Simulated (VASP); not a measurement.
# Ta2O5 (Pmm2) in VASP: single point with r2SCAN

Aim: the single point of Ta2O5 with r2SCAN.

All numbers are computed with VASP 6.6.1; they aren't measurements. Logs are shortened: lines on timing, memory, paths and dates and some standing lists are left out, and cuts for length are marked.

### 1 The cell of the first run

It takes space group Pmm2 (No. 25, orthorhombic). The conventional cell has a = 3.666 Å, b = 3.857 Å, c = 13.162 Å, α = 90.00°, β = 90.00°, γ = 90.00°. Ta (site symmetry mm2) has 6 O at 1.93 to 2.31 Å within 2.6 Å. Ta (site symmetry mm2) has 6 O at 1.93 to 2.17 Å within 2.6 Å. Within 2.4 Å of Ta (site symmetry mm2) lie 6 O at 1.83 to 2.07 Å. Within 2.4 Å of Ta (site symmetry mm2) lie 6 O at 1.83 to 2.07 Å. Within 2.6 Å of O (site symmetry mm2) lie 2 Ta at 1.93 Å. O (site symmetry mm2) has 2 Ta at 1.93 Å within 2.6 Å. Within 3.0 Å of O (site symmetry mm2) lie 3 Ta at 2.07 to 2.17 Å and 9 O at 2.57 to 2.90 Å. Within 3.0 Å of O (site symmetry mm2) lie 3 Ta at 2.07 to 2.17 Å and 9 O at 2.32 to 2.90 Å.

### 2 Single point, r2SCAN (the distance across one plane changed)

Contents of POSCAR:

```
Ta2O5
1.0
   -3.6656528721      0.0000000000      0.0000000000
    0.0000000000     -3.8573466781      0.0000000000
    0.0000000000      0.0000000000     13.1623754614
Ta O
4 10
Direct
    0.5000000000      0.0000000000      0.0440471904
    0.5000000000      0.0000000000      0.5345504244
    0.0000000000      0.0000000000      0.7798020414
    0.0000000000      0.0000000000      0.2892988074
    0.5000000000      0.5000000000      0.0440471904
    0.5000000000      0.5000000000      0.5345504244
    0.0000000000      0.0000000000      0.1321745123
    0.0000000000      0.0000000000      0.6226777462
    0.0000000000      0.5000000000      0.7798020414
    0.0000000000      0.5000000000      0.2892988074
    0.5000000000      0.0000000000      0.7798020414
    0.5000000000      0.0000000000      0.2892988074
    0.0000000000      0.0000000000      0.9369263365
    0.0000000000      0.0000000000      0.4464231026
```

Contents of INCAR.step1:

```
SYSTEM = Ta2O5
ALGO     = Normal         ! electronic algorithm
EDIFF    = 1E-4           ! SCF threshold, eV
ENCUT    = 520            ! plane-wave cutoff, eV
GGA      = PE             ! functional
ISMEAR   = 0              ! smearing method
LASPH    = .TRUE.         ! aspherical terms in the spheres
LCHARG   = .FALSE.        ! write CHGCAR
LREAL    = .FALSE.        ! projectors in reciprocal space
LWAVE    = .TRUE.         ! write WAVECAR
NBANDS   = 65             ! bands
NELM     = 60             ! most SCF steps
PREC     = Accurate       ! precision mode
SIGMA    = 0.05           ! smearing width, eV
```

Contents of INCAR.step2:

```
SYSTEM = Ta2O5
ALGO     = Normal         ! electronic algorithm
EDIFF    = 1E-6           ! SCF threshold, eV
ENCUT    = 520            ! plane-wave cutoff, eV
ISIF     = 2              ! what is computed and relaxed
ISMEAR   = 0              ! smearing method
ISTART   = 1            
LASPH    = .TRUE.         ! aspherical terms in the spheres
LCHARG   = .FALSE.        ! write CHGCAR
LMIXTAU  = .TRUE.       
LREAL    = .FALSE.        ! projectors in reciprocal space
LWAVE    = .FALSE.        ! write WAVECAR
METAGGA  = R2SCAN         ! meta-GGA
NBANDS   = 65             ! bands
NELM     = 60             ! most SCF steps
PREC     = Accurate       ! precision mode
SIGMA    = 0.05           ! smearing width, eV
```

Contents of KPOINTS:

```
k-points
0
G
  7 7 2
  0 0 0
```

Potentials or basis: VASP PAW PBE potentials, release 64 (Ta_pv, O).

The run is started by

```console
$ cat potpaw_PBE.64/Ta_pv/POTCAR potpaw_PBE.64/O/POTCAR > POTCAR
$ cp INCAR.step1 INCAR
$ mpirun -np 1 vasp_std > vasp.out
$ cp INCAR.step2 INCAR
$ mpirun -np 1 vasp_std > vasp.out
```

OUTCAR:

```text
SYSTEM = Ta2O5
   EDIFF = 1E-6
   ENCUT = 520
   ISIF = 2
   ISMEAR = 0
   ISTART = 1
   LASPH = .TRUE.
   LREAL = .FALSE.
   METAGGA = R2SCAN
   NELM = 60
   PREC = Accurate

 ion  position               nearest neighbor table
   1  0.500  0.000  0.044-   5 1.93   5 1.93   7 2.17   7 2.17  13 2.31  13 2.31
   2  0.500  0.000  0.535-   6 1.93   6 1.93   8 2.17   8 2.17  14 2.17  14 2.17
   3  0.000  0.000  0.780-  11 1.83  11 1.83   9 1.93   9 1.93  13 2.07   8 2.07
   4  0.000  0.000  0.289-  12 1.83  12 1.83  10 1.93  10 1.93   7 2.07  14 2.07
   5  0.500  0.500  0.044-   1 1.93   1 1.93
   6  0.500  0.500  0.535-   2 1.93   2 1.93
   7  0.000  0.000  0.132-   4 2.07   1 2.17   1 2.17
   8  0.000  0.000  0.623-   3 2.07   2 2.17   2 2.17
   9  0.000  0.500  0.780-   3 1.93   3 1.93
  10  0.000  0.500  0.289-   4 1.93   4 1.93
  11  0.500  0.000  0.780-   3 1.83   3 1.83
  12  0.500  0.000  0.289-   4 1.83   4 1.83
  13  0.000  0.000  0.937-   3 2.07   1 2.31   1 2.31
  14  0.000  0.000  0.446-   4 2.07   2 2.17   2 2.17

  LATTYP: Found a simple orthorhombic cell.
 ALAT       =     3.6656528721
 B/A-ratio  =     1.0522945878
 C/A-ratio  =     3.5907315615

  Lattice vectors:

 A1 = (  -3.6656528721,   0.0000000000,   0.0000000000)
 A2 = (   0.0000000000,  -3.8573466781,   0.0000000000)
 A3 = (   0.0000000000,   0.0000000000,  13.1623754614)

Analysis of symmetry for initial positions (statically):
=====================================================================
 Subroutine PRICEL returns:
 Original cell was already a primitive cell.

 Routine SETGRP: Setting up the symmetry group for a
 simple orthorhombic supercell.

 Subroutine GETGRP returns: Found  4 space group operations
 (whereof  4 operations were pure point group operations)
 out of a pool of  8 trial point group operations.

The static configuration has the point symmetry C_2v.

Analysis of symmetry for dynamics (positions and initial velocities):
=====================================================================
 Subroutine PRICEL returns:
 Original cell was already a primitive cell.

 Routine SETGRP: Setting up the symmetry group for a
 simple orthorhombic supercell.

 Subroutine GETGRP returns: Found  4 space group operations
 (whereof  4 operations were pure point group operations)
 out of a pool of  8 trial point group operations.

The dynamic configuration has the point symmetry C_2v.

 Subroutine INISYM returns: Found  4 space group operations
 (whereof  4 operations are pure point group operations),
 and found     1 'primitive' translations

----------------------------------------------------------------------------------------

                                     Primitive cell

  volume of cell :     186.1120

  direct lattice vectors                    reciprocal lattice vectors
    -3.665652872  0.000000000  0.000000000    -0.272802700  0.000000000  0.000000000
     0.000000000 -3.857346678  0.000000000     0.000000000 -0.259245560  0.000000000
     0.000000000  0.000000000 13.162375461     0.000000000  0.000000000  0.075974128

  length of vectors
     3.665652872  3.857346678 13.162375461     0.272802700  0.259245560  0.075974128

  position of ions in fractional coordinates (direct lattice)
     0.500000000  0.000000000  0.044047190
     0.500000000  0.000000000  0.534550424
     0.000000000  0.000000000  0.779802041
     0.000000000  0.000000000  0.289298807
     0.500000000  0.500000000  0.044047190
     0.500000000  0.500000000  0.534550424
     0.000000000  0.000000000  0.132174512
     0.000000000  0.000000000  0.622677746
     0.000000000  0.500000000  0.779802041
     0.000000000  0.500000000  0.289298807
     0.500000000  0.000000000  0.779802041
     0.500000000  0.000000000  0.289298807
     0.000000000  0.000000000  0.936926337
     0.000000000  0.000000000  0.446423103

  ion indices of the primitive-cell ions
   primitive index   ion index
                 1           1
                 2           2
                 3           3
                 4           4
                 5           5
                 6           6
                 7           7
                 8           8
                 9           9
                10          10
                11          11
                12          12
                13          13
                14          14

----------------------------------------------------------------------------------------

 KPOINTS: k-points

Automatic generation of k-mesh.
 Grid dimensions read from file:
 generate k-points for:    7    7    2

 Generating k-lattice:

  Cartesian coordinates                     Fractional coordinates (reciprocal lattice)
    -0.038971814  0.000000000  0.000000000     0.142857143  0.000000000  0.000000000
     0.000000000 -0.037035080  0.000000000     0.000000000  0.142857143  0.000000000
     0.000000000  0.000000000  0.037987064     0.000000000  0.000000000  0.500000000

  Length of vectors
     0.038971814  0.037035080  0.037987064

  Shift w.r.t. Gamma in fractional coordinates (k-lattice)
     0.000000000  0.000000000  0.000000000

 Subroutine IBZKPT returns following result:
 ===========================================

 Found     32 irreducible k-points:

 Following reciprocal coordinates:
            Coordinates               Weight
  0.000000  0.000000  0.000000      1.000000
  0.142857  0.000000  0.000000      2.000000
  0.285714  0.000000  0.000000      2.000000
  0.428571  0.000000  0.000000      2.000000
  0.000000  0.142857  0.000000      2.000000
  0.142857  0.142857  0.000000      4.000000
[... 16 lines left out ...]
  0.285714  0.142857  0.500000      4.000000
  0.428571  0.142857  0.500000      4.000000
 [... further k-points ...]
   k-points           NKPTS =     32   k-points in BZ     NKDIM =     32   number of bands    NBANDS=     65
   number of dos      NEDOS =    301   number of ions     NIONS =     14
   total plane-waves  NPLWV =  82320
   dimension x,y,z NGX =    28 NGY =   30 NGZ =   98
   dimension x,y,z NGXF=    56 NGYF=   60 NGZF=  196
   ions per type =               4  10
   NGX,Y,Z   is equivalent  to a cutoff of  12.70, 12.93, 12.38 a.u.
   NGXF,Y,Z  is equivalent  to a cutoff of  25.40, 25.86, 24.76 a.u.
 SYSTEM =  Ta2O5
   PREC   = accura    normal or accurate (medium, high low for compatibility)
   ISTART =      1    job   : 0-new  1-cont  2-samecut
   ICHARG =      0    charge: 1-file 2-atom 10-const
   ISPIN  =      1    spin polarized calculation?
   LNONCOLLINEAR =      F non collinear calculations
   LSORBIT =      F    spin-orbit coupling
   LASPH  =      T    aspherical Exc in radial PAW
   ENCUT  =  520.0 eV  38.22 Ry    6.18 a.u.   6.82  7.17 24.47*2*pi/ulx,y,z
   NELM   =     60;   NELMIN=  2; NELMDL=  0     # of ELM steps
   EDIFF  = 0.1E-05   stopping-criterion for ELM
   LREAL  =      F    real-space projection
   EDIFFG = 0.1E-04   stopping-criterion for IOM
   NSW    =      0    number of steps for IOM
   IBRION =     -1    ionic relax: 0-MD 1-quasi-New 2-CG
   NFREE  =      0    steps in history (QN), initial steepest desc. (CG)
   ISIF   =      2    stress and relaxation
   ISYM   =      2    0-nonsym 1-usesym 2-fastsym
   POTIM  = 0.5000    time-step for ionic-motion
   TEBEG  =    0.0;   TEEND  =   0.0 temperature during run
   PSTRESS=    0.0 pullay stress
   NELECT =     104.0000    total number of electrons
   NUPDOWN=      -1.0000    fix difference up-down
   EMIN   =  10.00;   EMAX   =-10.00  energy-range for DOS
   EFERMI =   0.00;   METHOD = LEGACY
   ISMEAR =     0;   SIGMA  =   0.05  broadening in eV -4-tet -1-fermi 0-gaus
   EFERMI_NEDOS =   21; number of points for ismear=-14 and -15
   IALGO  =     38    algorithm
   IMIX   =      4    mixing-type and parameters
     AMIX     =   0.40;   BMIX     =  1.00
     AMIX_MAG =   1.60;   BMIX_MAG =  1.00
  volume/ion in A,a.u.               =      13.29        89.71
  Fermi-wavevector in a.u.,A,eV,Ry     =   1.348428  2.548160 24.738913  1.818259
  Thomas-Fermi vector in A             =   2.476098
   LORBIT       =      0    0 simple, 1 ext, 2 COOP (PROOUT), +10 PAW based schemes
   METAGGA = R2SCAN    functional components
   LHFCALC =     F    Hartree Fock is set to
   AEXX    =    0.0000 exact exchange contribution
   IVDW    =     0    specifies the selected vdW correction
   LEPSILON=     F    determine dielectric tensor
   LRPA    =     F    only Hartree local field effects (RPA)
 non-spin polarized calculation
 Gauss-broadening in eV      SIGMA  =   0.05
  energy-cutoff  :      520.00
  volume of cell :      186.11
 maximum number of plane-waves:      5031
 NGX is ok and might be reduce to    28
   NGX = 13   NGY = 15   NGZ = 49

 number of electron     104.0000027 magnetization

 Free energy of the ion-electron system (eV)
  ---------------------------------------------------
  ext. energy  EPLUGINS =         0.00000000
  ---------------------------------------------------
  free energy    TOTEN  =      -292.20702347 eV

  energy without entropy =     -292.20630970  energy(sigma->0) =     -292.20666659

 E-fermi :   2.3199     XC(G=0): -11.0053

 val. band max:        2.2528677087   @ k =   0.4286   0.4286   0.5000
 cond. band min:       2.3751916267   @ k =   0.4286   0.0000   0.0000
 fundamental gap:      0.1223239180
 Fermi energy:         2.3199137209

 k-point     1 :       0.0000    0.0000    0.0000
  band No.  band energies     occupation
      1     -36.3822      2.00000
      2     -36.1368      2.00000
      3     -36.0443      2.00000
      4     -36.0439      2.00000
      5     -35.7402      2.00000
      6     -35.6100      2.00000
[... 1597 lines left out ...]
     63       7.5644      0.00000
     64       8.0926      0.00000

 [... further k-points ...]

 [bands above 64 left out]

------------------------ aborting loop because EDIFF is reached ----------------------------------------

  FORCE on cell =-STRESS in cart. coord.  units (eV):
  Direction    XX          YY          ZZ          XY          YZ          ZX
  --------------------------------------------------------------------------------------
  -------------------------------------------------------------------------------------
  Total       -0.0802042      1.2595242     -4.6573742      0.0000000      0.0000000      0.0000000
  in kB       -0.6904519     10.8428338    -40.0938191      0.0000000      0.0000000      0.0000000
  external PRESSURE =      -9.9804791 kB  Pullay stress =       0.0000000 kB

 VOLUME and BASIS-vectors are now :
 -----------------------------------------------------------------------------
  energy-cutoff  :      520.00
  volume of cell :      186.11
      direct lattice vectors                 reciprocal lattice vectors
    -3.665652872  0.000000000  0.000000000    -0.272802700  0.000000000  0.000000000
     0.000000000 -3.857346678  0.000000000     0.000000000 -0.259245560  0.000000000
     0.000000000  0.000000000 13.162375461     0.000000000  0.000000000  0.075974128

 POSITION                                       TOTAL-FORCE (eV/Angst)
 -----------------------------------------------------------------------------------
     -1.83283      0.00000      0.57977         0.000000      0.000000     -1.118226
     -1.83283      0.00000      7.03595         0.000000      0.000000      0.629101
      0.00000      0.00000     10.26405         0.000000      0.000000      0.551624
      0.00000      0.00000      3.80786         0.000000      0.000000      0.729175
     -1.83283     -1.92867      0.57977         0.000000      0.000000      0.143066
     -1.83283     -1.92867      7.03595         0.000000      0.000000     -0.111700
      0.00000      0.00000      1.73973         0.000000      0.000000     -1.776057
      0.00000      0.00000      8.19592         0.000000      0.000000     -0.394266
      0.00000     -1.92867     10.26405         0.000000      0.000000     -0.098184
      0.00000     -1.92867      3.80786         0.000000      0.000000     -0.133510
     -1.83283      0.00000     10.26405         0.000000      0.000000     -0.351766
     -1.83283      0.00000      3.80786         0.000000      0.000000     -0.144682
      0.00000      0.00000     12.33218         0.000000      0.000000      2.499467
      0.00000      0.00000      5.87599         0.000000      0.000000     -0.424043
 -----------------------------------------------------------------------------------
    total drift:                               -0.000000      0.000000      0.003068

  FREE ENERGIE OF THE ION-ELECTRON SYSTEM (eV)
  ---------------------------------------------------
  free  energy   TOTEN  =      -292.2070234725 eV

  energy  without entropy=     -292.2063097013  energy(sigma->0) =     -292.20666659
```

Wall time 22 min (1 thread of Intel Xeon 8259CL, shared host); peak memory 0.48 GiB.

What came out:

* Free energy: -292.2070 eV
* Pressure: -1.0 GPa
* Largest force: 2.499 eV/Å
* Band gap on the k mesh: 0.12 eV

Forces in eV/Å, atoms in the order of the input:
```
Ta   0.000  0.000 -1.118
Ta   0.000  0.000  0.629
Ta   0.000  0.000  0.552
Ta   0.000  0.000  0.729
O    0.000  0.000  0.143
O    0.000  0.000 -0.112
O    0.000  0.000 -1.776
O    0.000  0.000 -0.394
O    0.000  0.000 -0.098
O    0.000  0.000 -0.134
O    0.000  0.000 -0.352
O    0.000  0.000 -0.145
O    0.000  0.000  2.499
O    0.000  0.000 -0.424
```

Levels at points of the mesh, in eV from the valence-band top:
| k point | band 48 | band 49 | band 50 | band 51 | band 52 | band 53 | band 54 | band 55 | band 56 | band 57 |
| --- | --- | --- | --- | --- | --- | --- | --- | --- | --- | --- |
| (0.00, 0.00, 0.00) | -1.54 | -1.35 | -1.25 | -0.87 | -0.68 | 0.26 | 0.61 | 0.94 | 0.96 | 0.96 |
| (0.00, 0.00, 0.50) | -1.54 | -1.35 | -1.30 | -0.87 | -0.68 | 0.40 | 0.61 | 0.83 | 0.96 | 0.97 |

Caveat: the cell differs from its parent crystal (the distance across one plane changed); the stress differs along the axes, from -4 to 1 GPa; the PAW data sets were made with another functional, which shifts forces and pressure a little; spin-orbit coupling is left out, which moves the levels of the heavy elements. A k mesh can miss the band edges.
